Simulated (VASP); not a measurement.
LiRh:

```xyz
2
Lattice="2.6523 0.0000 0.0000 -1.3262 2.2970 0.0000 0.0000 0.0000 4.3266" Properties=species:S:1:pos:R:3 pbc="T T T"
Rh    1.3262    0.7657    0.0000
Li    0.0000    0.0000    2.1633
```

The cell comes from a database or a generator and needn't be the stable form of this composition.

| Item | Value |
| --- | --- |
| Program | VASP 6.6.1 |
| Task | relaxation of cell and atoms |
| Functional | SCAN |
| Dispersion | D3 |
| Potentials or basis | VASP PAW PBE potentials, release 64 (Rh_pv, Li_sv) |
| Cutoff | 600 eV |
| k mesh | 11 × 11 × 6 |
| Occupations | fermi-dirac, width 0.05 eV |
| Spin | no spin polarisation |

At the start: pressure -4.6 GPa; volume 13.18 Å³/atom.

**Question.** Where does the relaxation end?

**Answer.** Over 10 steps the energy falls by 6.5 meV/atom and the volume is 12.71 Å³/atom (-3.6 %); space group P-6m2 (No. 187, to 0.05 Å).

The path:
| step | energy change (eV) | largest force (eV/Å) | pressure (GPa) | volume (Å³) |
| --- | --- | --- | --- | --- |
| 1 | 0.0000 | 0.0000 | -4.56 | 26.36 |
| 2 | -0.0049 | 0.0000 | 3.41 | 24.95 |
| 3 | -0.0129 | 0.0000 | -0.51 | 25.57 |
| 4 | -0.0128 | 0.0000 | -0.07 | 25.50 |
| 5 | -0.0129 | 0.0000 | -0.18 | 25.52 |
| 6 | -0.0129 | 0.0000 | -0.13 | 25.49 |
| 7 | -0.0130 | 0.0000 | -0.15 | 25.47 |
| 8 | -0.0130 | 0.0000 | -0.13 | 25.44 |
| 9 | -0.0129 | 0.0000 | 0.20 | 25.38 |
| 10 | -0.0130 | 0.0000 | 0.00 | 25.42 |

Final structure:
```yaml
crystal:
  lattice:
    - [2.61782, 0.00000, 0.00000]
    - [-1.30891, 2.26710, 0.00000]
    - [0.00000, 0.00000, 4.28278]
  atoms:
    - { symbol: Rh, position: [0.66667, 0.33333, 0.00000] }
    - { symbol: Li, position: [0.00000, 0.00000, 0.50000] }
```

Caveat: the cutoff is under 1.25 times the usual one of these potentials, so pressure, stress and relaxed cells hold a basis-set (Pulay) error; the PAW data sets were made with another functional, which shifts forces and pressure a little; pairwise dispersion overbinds metals, which lowers pressure and volume.

Timing: the SCAN+D3 cell relaxation behind this (2 atoms in its input) needed 10 min (wall time) on one MPI rank of Intel Xeon Platinum 8488C (Sapphire Rapids). Launch command: `mpirun -np 1 vasp_std > vasp.out`. The host was shared with other jobs.
